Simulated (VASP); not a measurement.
Crystal: Li2Pt.

```
CELL_PARAMETERS angstrom
4.21149 0.00000 0.00000
-2.10575 3.64726 0.00000
0.00000 0.00000 2.67015
ATOMIC_POSITIONS crystal
Li 0.33333 0.66667 0.50000
Li 0.66667 0.33333 0.50000
Pt 0.00000 0.00000 0.00000
```

- Program: VASP 6.6.1
- Task: relaxation of cell and atoms
- Functional: PBEsol
- Potentials or basis: VASP PAW PBE potentials, release 64 (Li_sv, Pt)
- Cutoff: 600 eV
- k mesh: 12 × 12 × 16
- Occupations: gaussian, width 0.1 eV
- Spin: no spin polarisation

At the start: pressure -2.8 GPa; volume 13.67 Å³/atom.

**Question.** How do energy, volume and symmetry change on relaxing?

**Answer.** Over 5 steps the energy falls by 4.7 meV/atom and the volume is 13.18 Å³/atom (-3.6 %); space group P6/mmm (No. 191, to 0.1 Å) before and after.

The path:
```csv
step,energy change (eV),largest force (eV/Å),pressure (GPa),volume (Å³)
1,0.0000,0.0000,-2.78,41.01
2,-0.0136,0.0000,0.05,39.62
3,-0.0137,0.0000,-0.16,39.71
4,-0.0140,0.0000,-0.07,39.61
5,-0.0141,0.0000,0.00,39.53
```

Final structure:
```xyz
3
Lattice="4.1650 0.0000 0.0000 -2.0825 3.6070 0.0000 0.0000 0.0000 2.6310" Properties=species:S:1:pos:R:3 pbc="T T T"
Li    0.0000    2.4047    1.3155
Li    2.0825    1.2023    1.3155
Pt    0.0000    0.0000    2.6310
```

Caveat: the cutoff is under 1.25 times the usual one of these potentials, so pressure, stress and relaxed cells hold a basis-set (Pulay) error; the PAW data sets were made with another functional, which shifts forces and pressure a little.

The PBEsol cell relaxation behind this (3 atoms in its input) took 88 s of wall time on one MPI rank of Intel Xeon 6975P-C (Granite Rapids). The command was `mpirun -np 1 vasp_std > vasp.out`. The host was shared, so the time is rough.
